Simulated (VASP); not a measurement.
# InRh (P4mm) in VASP: notebook

Runs on InRh. Level: r2SCAN. Tasks: single point.

Program: VASP 6.6.1. These are calculated values, not measurements. Logs are shortened: lines on timing, memory, paths and dates and some standing lists are left out, and cuts for length are marked.

### 1 The cell of the first run

Symmetry: P4mm, No. 99, tetragonal system. The conventional cell has a = 3.196 Å, b = 3.196 Å, c = 3.196 Å, α = 90.00°, β = 90.00°, γ = 90.00°. In (site symmetry 4mm) has 8 Rh at 2.72 to 2.82 Å and 6 In at 3.20 Å within 3.6 Å. Rh (site symmetry 4mm) has 8 In at 2.72 to 2.82 Å and 6 Rh at 3.20 Å within 3.6 Å.

### 2 Single point, r2SCAN (all In atoms moved +0.087 Å, as atom 1 along Cartesian [0 1 0])

POSCAR reads:

```
InRh
1.0
    3.1960000000      0.0000000000      0.0000000000
    0.0000000000      3.1960000000      0.0000000000
    0.0000000000      0.0000000000      3.1960000000
In Rh
1 1
Direct
    0.5000000000      0.5273779725      0.5000000000
    0.0000000000      0.0000000000      0.0000000000
```

INCAR.step1 reads:

```
PREC = Accurate
ENCUT = 520
ISMEAR = 0
SIGMA = 0.15
LREAL = F
LASPH = T
NELM = 100
NBANDS = 21
GGA = PE
ALGO = Normal
EDIFF = 1E-4
LWAVE = T
LCHARG = F
```

INCAR.step2 reads:

```
PREC = Accurate
ENCUT = 520
EDIFF = 1E-6
ISMEAR = 0
SIGMA = 0.15
LREAL = F
LASPH = T
NELM = 100
ALGO = Normal
ISIF = 2
LWAVE = F
LCHARG = F
METAGGA = R2SCAN
LMIXTAU = T
NBANDS = 21
ISTART = 1
```

KPOINTS reads:

```
Automatic mesh
0
Gamma
  16 16 16
```

Potentials or basis: VASP PAW PBE potentials, release 64 (In_d, Rh_pv).

Run with:

```console
> cat potpaw_PBE.64/In_d/POTCAR potpaw_PBE.64/Rh_pv/POTCAR > POTCAR
> cp INCAR.step1 INCAR
> mpirun -np 1 vasp_std > vasp.out
> cp INCAR.step2 INCAR
> mpirun -np 1 vasp_std > vasp.out
```

OUTCAR:

```text
PREC = Accurate
   ENCUT = 520
   EDIFF = 1E-6
   ISMEAR = 0
   LREAL = F
   LASPH = T
   NELM = 100
   ISIF = 2
   METAGGA = R2SCAN
   ISTART = 1

 ion  position               nearest neighbor table
   1  0.500  0.527  0.500-   2 2.72   2 2.72   2 2.72   2 2.72   2 2.82   2 2.82   2 2.82   2 2.82

   2  0.000  0.000  0.000-   1 2.72   1 2.72   1 2.72   1 2.72   1 2.82   1 2.82   1 2.82   1 2.82

  LATTYP: Found a simple cubic cell.
 ALAT       =     3.1960000000

  Lattice vectors:

 A1 = (   3.1960000000,   0.0000000000,   0.0000000000)
 A2 = (   0.0000000000,   3.1960000000,   0.0000000000)
 A3 = (   0.0000000000,   0.0000000000,   3.1960000000)

Analysis of symmetry for initial positions (statically):
=====================================================================
 Subroutine PRICEL returns:
 Original cell was already a primitive cell.

 Routine SETGRP: Setting up the symmetry group for a
 simple cubic supercell.

 Subroutine GETGRP returns: Found  8 space group operations
 (whereof  8 operations were pure point group operations)
 out of a pool of 48 trial point group operations.

The static configuration has the point symmetry C_4v.

Analysis of symmetry for dynamics (positions and initial velocities):
=====================================================================
 Subroutine PRICEL returns:
 Original cell was already a primitive cell.

 Routine SETGRP: Setting up the symmetry group for a
 simple cubic supercell.

 Subroutine GETGRP returns: Found  8 space group operations
 (whereof  8 operations were pure point group operations)
 out of a pool of 48 trial point group operations.

The dynamic configuration has the point symmetry C_4v.

 Subroutine INISYM returns: Found  8 space group operations
 (whereof  8 operations are pure point group operations),
 and found     1 'primitive' translations

----------------------------------------------------------------------------------------

                                     Primitive cell

  volume of cell :      32.6453

  direct lattice vectors                    reciprocal lattice vectors
     3.196000000  0.000000000  0.000000000     0.312891114  0.000000000  0.000000000
     0.000000000  3.196000000  0.000000000     0.000000000  0.312891114  0.000000000
     0.000000000  0.000000000  3.196000000     0.000000000  0.000000000  0.312891114

  length of vectors
     3.196000000  3.196000000  3.196000000     0.312891114  0.312891114  0.312891114

  position of ions in fractional coordinates (direct lattice)
     0.500000000  0.527377972  0.500000000
     0.000000000  0.000000000  0.000000000

  ion indices of the primitive-cell ions
   primitive index   ion index
                 1           1
                 2           2

----------------------------------------------------------------------------------------

 KPOINTS: Automatic mesh

Automatic generation of k-mesh.
 Grid dimensions read from file:
 generate k-points for:   16   16   16

 Generating k-lattice:

  Cartesian coordinates                     Fractional coordinates (reciprocal lattice)
     0.019555695  0.000000000  0.000000000     0.062500000  0.000000000  0.000000000
     0.000000000  0.019555695  0.000000000     0.000000000  0.062500000  0.000000000
     0.000000000  0.000000000  0.019555695     0.000000000  0.000000000  0.062500000

  Length of vectors
     0.019555695  0.019555695  0.019555695

  Shift w.r.t. Gamma in fractional coordinates (k-lattice)
     0.000000000  0.000000000  0.000000000

 Subroutine IBZKPT returns following result:
 ===========================================

 Found    405 irreducible k-points:

 Following reciprocal coordinates:
            Coordinates               Weight
  0.000000  0.000000  0.000000      1.000000
  0.062500  0.000000  0.000000      4.000000
  0.000000  0.062500  0.000000      2.000000
  0.125000  0.000000  0.000000      4.000000
  0.000000  0.125000  0.000000      2.000000
  0.187500  0.000000  0.000000      4.000000
[... 16 lines left out ...]
  0.187500  0.062500  0.000000      8.000000
  0.000000  0.187500  0.062500      8.000000
 [... further k-points ...]
   k-points           NKPTS =    405   k-points in BZ     NKDIM =    405   number of bands    NBANDS=     21
   number of dos      NEDOS =    301   number of ions     NIONS =      2
   total plane-waves  NPLWV =  13824
   dimension x,y,z NGX =    24 NGY =   24 NGZ =   24
   dimension x,y,z NGXF=    48 NGYF=   48 NGZF=   48
   ions per type =               1   1
   NGX,Y,Z   is equivalent  to a cutoff of  12.48, 12.48, 12.48 a.u.
   NGXF,Y,Z  is equivalent  to a cutoff of  24.97, 24.97, 24.97 a.u.
 SYSTEM =  unknown system
   PREC   = accura    normal or accurate (medium, high low for compatibility)
   ISTART =      1    job   : 0-new  1-cont  2-samecut
   ICHARG =      0    charge: 1-file 2-atom 10-const
   ISPIN  =      1    spin polarized calculation?
   LNONCOLLINEAR =      F non collinear calculations
   LSORBIT =      F    spin-orbit coupling
   LASPH  =      T    aspherical Exc in radial PAW
   ENCUT  =  520.0 eV  38.22 Ry    6.18 a.u.   5.94  5.94  5.94*2*pi/ulx,y,z
   NELM   =    100;   NELMIN=  2; NELMDL=  0     # of ELM steps
   EDIFF  = 0.1E-05   stopping-criterion for ELM
   LREAL  =      F    real-space projection
   EDIFFG = 0.1E-04   stopping-criterion for IOM
   NSW    =      0    number of steps for IOM
   IBRION =     -1    ionic relax: 0-MD 1-quasi-New 2-CG
   NFREE  =      0    steps in history (QN), initial steepest desc. (CG)
   ISIF   =      2    stress and relaxation
   ISYM   =      2    0-nonsym 1-usesym 2-fastsym
   POTIM  = 0.5000    time-step for ionic-motion
   TEBEG  =    0.0;   TEEND  =   0.0 temperature during run
   PSTRESS=    0.0 pullay stress
   NELECT =      28.0000    total number of electrons
   NUPDOWN=      -1.0000    fix difference up-down
   EMIN   =  10.00;   EMAX   =-10.00  energy-range for DOS
   EFERMI =   0.00;   METHOD = LEGACY
   ISMEAR =     0;   SIGMA  =   0.15  broadening in eV -4-tet -1-fermi 0-gaus
   EFERMI_NEDOS =   21; number of points for ismear=-14 and -15
   IALGO  =     38    algorithm
   IMIX   =      4    mixing-type and parameters
     AMIX     =   0.40;   BMIX     =  1.00
     AMIX_MAG =   1.60;   BMIX_MAG =  1.00
  volume/ion in A,a.u.               =      16.32       110.15
  Fermi-wavevector in a.u.,A,eV,Ry     =   1.555443  2.939361 32.917971  2.419403
  Thomas-Fermi vector in A             =   2.659383
   LORBIT       =      0    0 simple, 1 ext, 2 COOP (PROOUT), +10 PAW based schemes
   METAGGA = R2SCAN    functional components
   LHFCALC =     F    Hartree Fock is set to
   AEXX    =    0.0000 exact exchange contribution
   IVDW    =     0    specifies the selected vdW correction
   LEPSILON=     F    determine dielectric tensor
   LRPA    =     F    only Hartree local field effects (RPA)
 non-spin polarized calculation
 Gauss-broadening in eV      SIGMA  =   0.15
  energy-cutoff  :      520.00
  volume of cell :       32.65
 maximum number of plane-waves:       912
 NGX is ok and might be reduce to    24
   NGX = 11   NGY = 11   NGZ = 11

 number of electron      27.9999999 magnetization

 Free energy of the ion-electron system (eV)
  ---------------------------------------------------
  ext. energy  EPLUGINS =         0.00000000
  ---------------------------------------------------
  free energy    TOTEN  =       -47.69808320 eV

  energy without entropy =      -47.68539897  energy(sigma->0) =      -47.69174108

 E-fermi :  11.5506     XC(G=0): -13.8840

 val. band max:       11.5408563784   @ k =   0.4375   0.1875   0.5000
 cond. band min:      11.5510165969   @ k =   0.1875   0.5000   0.4375
 fundamental gap:      0.0101602185
 Fermi energy:        11.5505986407

 k-point     1 :       0.0000    0.0000    0.0000
  band No.  band energies     occupation
      1     -36.0518      2.00000
      2     -36.0518      2.00000
      3     -36.0494      2.00000
      4      -4.0843      2.00000
      5      -4.0831      2.00000
      6      -3.5629      2.00000
[... 13 lines left out ...]
     20      23.6260      0.00000
     21      28.3676      0.00000

 k-point     2 :       0.0625    0.0000    0.0000
  band No.  band energies     occupation
      1     -36.0547      2.00000
      2     -36.0516      2.00000
      3     -36.0492      2.00000
      4      -4.0803      2.00000
      5      -4.0667      2.00000
      6      -3.5678      2.00000
[... 13 lines left out ...]
     20      24.0528      0.00000
     21      28.2960      0.00000

 k-point     3 :       0.0000    0.0625    0.0000
  band No.  band energies     occupation
      1     -36.0523      2.00000
      2     -36.0516      2.00000
      3     -36.0516      2.00000
      4      -4.0810      2.00000
      5      -4.0660      2.00000
      6      -3.5648      2.00000
[... 13 lines left out ...]
     20      23.9995      0.00000
     21      28.3173      0.00000

 k-point     4 :       0.1250    0.0000    0.0000
  band No.  band energies     occupation
      1     -36.0629      2.00000
      2     -36.0510      2.00000
      3     -36.0486      2.00000
      4      -4.0713      2.00000
      5      -4.0178      2.00000
      6      -3.5815      2.00000
[... 13 lines left out ...]
     20      25.4042      0.00000
     21      28.1213      0.00000

 k-point     5 :       0.0000    0.1250    0.0000
  band No.  band energies     occupation
      1     -36.0604      2.00000
      2     -36.0510      2.00000
      3     -36.0510      2.00000
      4      -4.0719      2.00000
      5      -4.0173      2.00000
      6      -3.5787      2.00000
[... 13 lines left out ...]
     20      25.3573      0.00000
     21      28.1384      0.00000
[... 382 lines left out ...]
     20      25.3662      0.00000
     21      28.0100      0.00000

 k-point    22 :       0.0625    0.0000    0.1250
  band No.  band energies     occupation
      1     -36.0627      2.00000
      2     -36.0539      2.00000
      3     -36.0484      2.00000
      4      -4.0588      2.00000
      5      -4.0102      2.00000
      6      -3.5879      2.00000
[... 13 lines left out ...]
     20      25.4154      0.00000
     21      27.9885      0.00000

 k-point    23 :       0.1875    0.0625    0.0000
  band No.  band energies     occupation
      1     -36.0748      2.00000
      2     -36.0506      2.00000
      3     -36.0500      2.00000
      4      -4.0455      2.00000
      5      -3.9373      2.00000
      6      -3.6076      2.00000
[... 13 lines left out ...]
     20      27.1358      0.00000
     21      27.7014      0.00000

 k-point    24 :       0.0000    0.1875    0.0625
  band No.  band energies     occupation
      1     -36.0724      2.00000
      2     -36.0530      2.00000
      3     -36.0500      2.00000
      4      -4.0457      2.00000
      5      -3.9374      2.00000
      6      -3.6072      2.00000
[... 13 lines left out ...]
     20      27.0969      0.00000
     21      27.6919      0.00000

 [... further k-points ...]

------------------------ aborting loop because EDIFF is reached ----------------------------------------

  FORCE on cell =-STRESS in cart. coord.  units (eV):
  Direction    XX          YY          ZZ          XY          YZ          ZX
  --------------------------------------------------------------------------------------
  -------------------------------------------------------------------------------------
  Total        0.6049727      0.4943368      0.6049727      0.0000000     -0.0000000      0.0000000
  in kB       29.6910830     24.2612510     29.6910830      0.0000000     -0.0000000      0.0000000
  external PRESSURE =      27.8811390 kB  Pullay stress =       0.0000000 kB

 VOLUME and BASIS-vectors are now :
 -----------------------------------------------------------------------------
  energy-cutoff  :      520.00
  volume of cell :       32.65
      direct lattice vectors                 reciprocal lattice vectors
     3.196000000  0.000000000  0.000000000     0.312891114  0.000000000  0.000000000
     0.000000000  3.196000000  0.000000000     0.000000000  0.312891114  0.000000000
     0.000000000  0.000000000  3.196000000     0.000000000  0.000000000  0.312891114

 POSITION                                       TOTAL-FORCE (eV/Angst)
 -----------------------------------------------------------------------------------
      1.59800      1.68550      1.59800        -0.000000     -0.574174      0.000000
      0.00000      0.00000      0.00000         0.000000      0.574174     -0.000000
 -----------------------------------------------------------------------------------
    total drift:                                0.000000     -0.000505      0.000004

  FREE ENERGIE OF THE ION-ELECTRON SYSTEM (eV)
  ---------------------------------------------------
  free  energy   TOTEN  =       -47.6980831983 eV

  energy  without entropy=      -47.6853989659  energy(sigma->0) =      -47.69174108
```

Wall time 11 min (1 thread of AMD EPYC 7R43 (Zen 3), shared host); peak memory 0.33 GiB.

Results:

- Free energy: -47.6981 eV
- Pressure: 2.8 GPa
- Largest force: 0.574 eV/Å
- Band gap on the k mesh: zero (bands 14 and 15 overlap by 2.27 eV)

Forces in eV/Å, atoms in the order of the input:
```
In   0.000 -0.574  0.000
Rh   0.000  0.574  0.000
```

Stress tensor (GPa, compression positive):
```
2.97 0.00 0.00
0.00 2.43 0.00
0.00 0.00 2.97
```

Levels at points of the mesh, in eV from the Fermi level:
| k point | band 10 | band 11 | band 12 | band 13 | band 14 | band 15 | band 16 | band 17 | band 18 | band 19 |
| --- | --- | --- | --- | --- | --- | --- | --- | --- | --- | --- |
| (0.00, 0.00, 0.00) | -3.60 | -3.59 | -1.38 | -1.38 | -1.38 | 4.91 | 4.91 | 4.96 | 11.69 | 12.05 |
| (0.50, 0.00, 0.00) | -6.49 | -3.58 | -2.81 | -2.79 | -1.48 | 0.04 | 10.27 | 11.36 | 11.40 | 11.99 |
| (0.00, 0.50, 0.00) | -6.44 | -3.58 | -2.81 | -2.81 | -1.49 | 0.06 | 10.43 | 11.30 | 11.30 | 12.20 |
| (0.50, 0.50, 0.00) | -3.23 | -2.46 | -2.41 | -1.98 | -1.97 | -0.57 | 3.12 | 3.81 | 10.70 | 12.17 |
| (0.50, 0.00, 0.50) | -3.18 | -2.49 | -2.49 | -1.94 | -1.94 | -0.57 | 3.12 | 3.82 | 10.73 | 12.20 |
| (0.50, 0.50, 0.50) | -5.06 | -5.06 | -0.51 | -0.50 | 0.65 | 4.34 | 4.34 | 4.40 | 5.93 | 5.98 |

Caveat: the cell differs from its parent crystal (all In atoms moved +0.087 Å, as atom 1 along Cartesian [0 1 0]); the PAW data sets were made with another functional, which shifts forces and pressure a little; spin-orbit coupling is left out, which moves the levels of the heavy elements.

### 3 Single point, r2SCAN (all In atoms moved +0.062 Å, as atom 1 along Cartesian [0 1 0])

Edit POSCAR of step 2 so:

```diff
@@ -8,3 +8,3 @@
 Direct
-    0.5000000000      0.5273779725      0.5000000000
+    0.5000000000      0.5195556946      0.5000000000
     0.0000000000      0.0000000000      0.0000000000
```

INCAR.step1 reads:

```
PREC = Accurate ; ENCUT = 520
ISMEAR = 0 ; SIGMA = 0.15
LREAL = F ; LASPH = T
NELM = 100 ; NBANDS = 21
GGA = PE ; ALGO = Normal
EDIFF = 1E-4 ; LWAVE = T
LCHARG = F
```

INCAR.step2 reads:

```
PREC = Accurate ; ENCUT = 520
EDIFF = 1E-6 ; ISMEAR = 0
SIGMA = 0.15 ; LREAL = F
LASPH = T ; NELM = 100
ALGO = Normal ; ISIF = 2
LWAVE = F ; LCHARG = F
METAGGA = R2SCAN ; LMIXTAU = T
NBANDS = 21 ; ISTART = 1
```

KPOINTS reads:

```
regular mesh
0
Gamma
  16 16 16
```

Potentials or basis: VASP PAW PBE potentials, release 64 (In_d, Rh_pv).

Run with:

```console
> cat potpaw_PBE.64/In_d/POTCAR potpaw_PBE.64/Rh_pv/POTCAR > POTCAR
> cp INCAR.step1 INCAR
> mpirun -np 1 vasp_std > vasp.out
> cp INCAR.step2 INCAR
> mpirun -np 1 vasp_std > vasp.out
```

Wall time 13 min (1 thread of AMD EPYC 7R43 (Zen 3), shared host); peak memory 0.33 GiB.

The run converged. Its results:

```
Free energy            : -47.7104 eV
Pressure               : 2.5 GPa
Largest force          : 0.410 eV/Å
Band gap on the k mesh : zero (bands 14 and 15 overlap by 2.27 eV)
```

Forces on the atoms (eV/Å):
```
In   0.000 -0.410  0.000
Rh   0.000  0.410  0.000
```

Stress tensor (GPa, compression positive):
```
2.61 0.00 0.00
0.00 2.33 0.00
0.00 0.00 2.61
```

Levels at points of the mesh, in eV from the Fermi level:
| k point | band 10 | band 11 | band 12 | band 13 | band 14 | band 15 | band 16 | band 17 | band 18 | band 19 |
| --- | --- | --- | --- | --- | --- | --- | --- | --- | --- | --- |
| (0.00, 0.00, 0.00) | -3.59 | -3.59 | -1.38 | -1.38 | -1.38 | 4.91 | 4.91 | 4.93 | 11.71 | 12.06 |
| (0.50, 0.00, 0.00) | -6.49 | -3.58 | -2.81 | -2.80 | -1.48 | 0.04 | 10.35 | 11.37 | 11.40 | 12.05 |
| (0.00, 0.50, 0.00) | -6.47 | -3.58 | -2.81 | -2.81 | -1.49 | 0.05 | 10.43 | 11.34 | 11.34 | 12.17 |
| (0.50, 0.50, 0.00) | -3.21 | -2.46 | -2.43 | -1.97 | -1.97 | -0.56 | 3.12 | 3.81 | 10.69 | 12.17 |
| (0.50, 0.00, 0.50) | -3.18 | -2.48 | -2.48 | -1.95 | -1.95 | -0.57 | 3.12 | 3.81 | 10.71 | 12.18 |
| (0.50, 0.50, 0.50) | -5.06 | -5.06 | -0.50 | -0.50 | 0.65 | 4.37 | 4.37 | 4.40 | 5.92 | 5.94 |

Caveat: the cell differs from its parent crystal (all In atoms moved +0.062 Å, as atom 1 along Cartesian [0 1 0]); the PAW data sets were made with another functional, which shifts forces and pressure a little; spin-orbit coupling is left out, which moves the levels of the heavy elements.
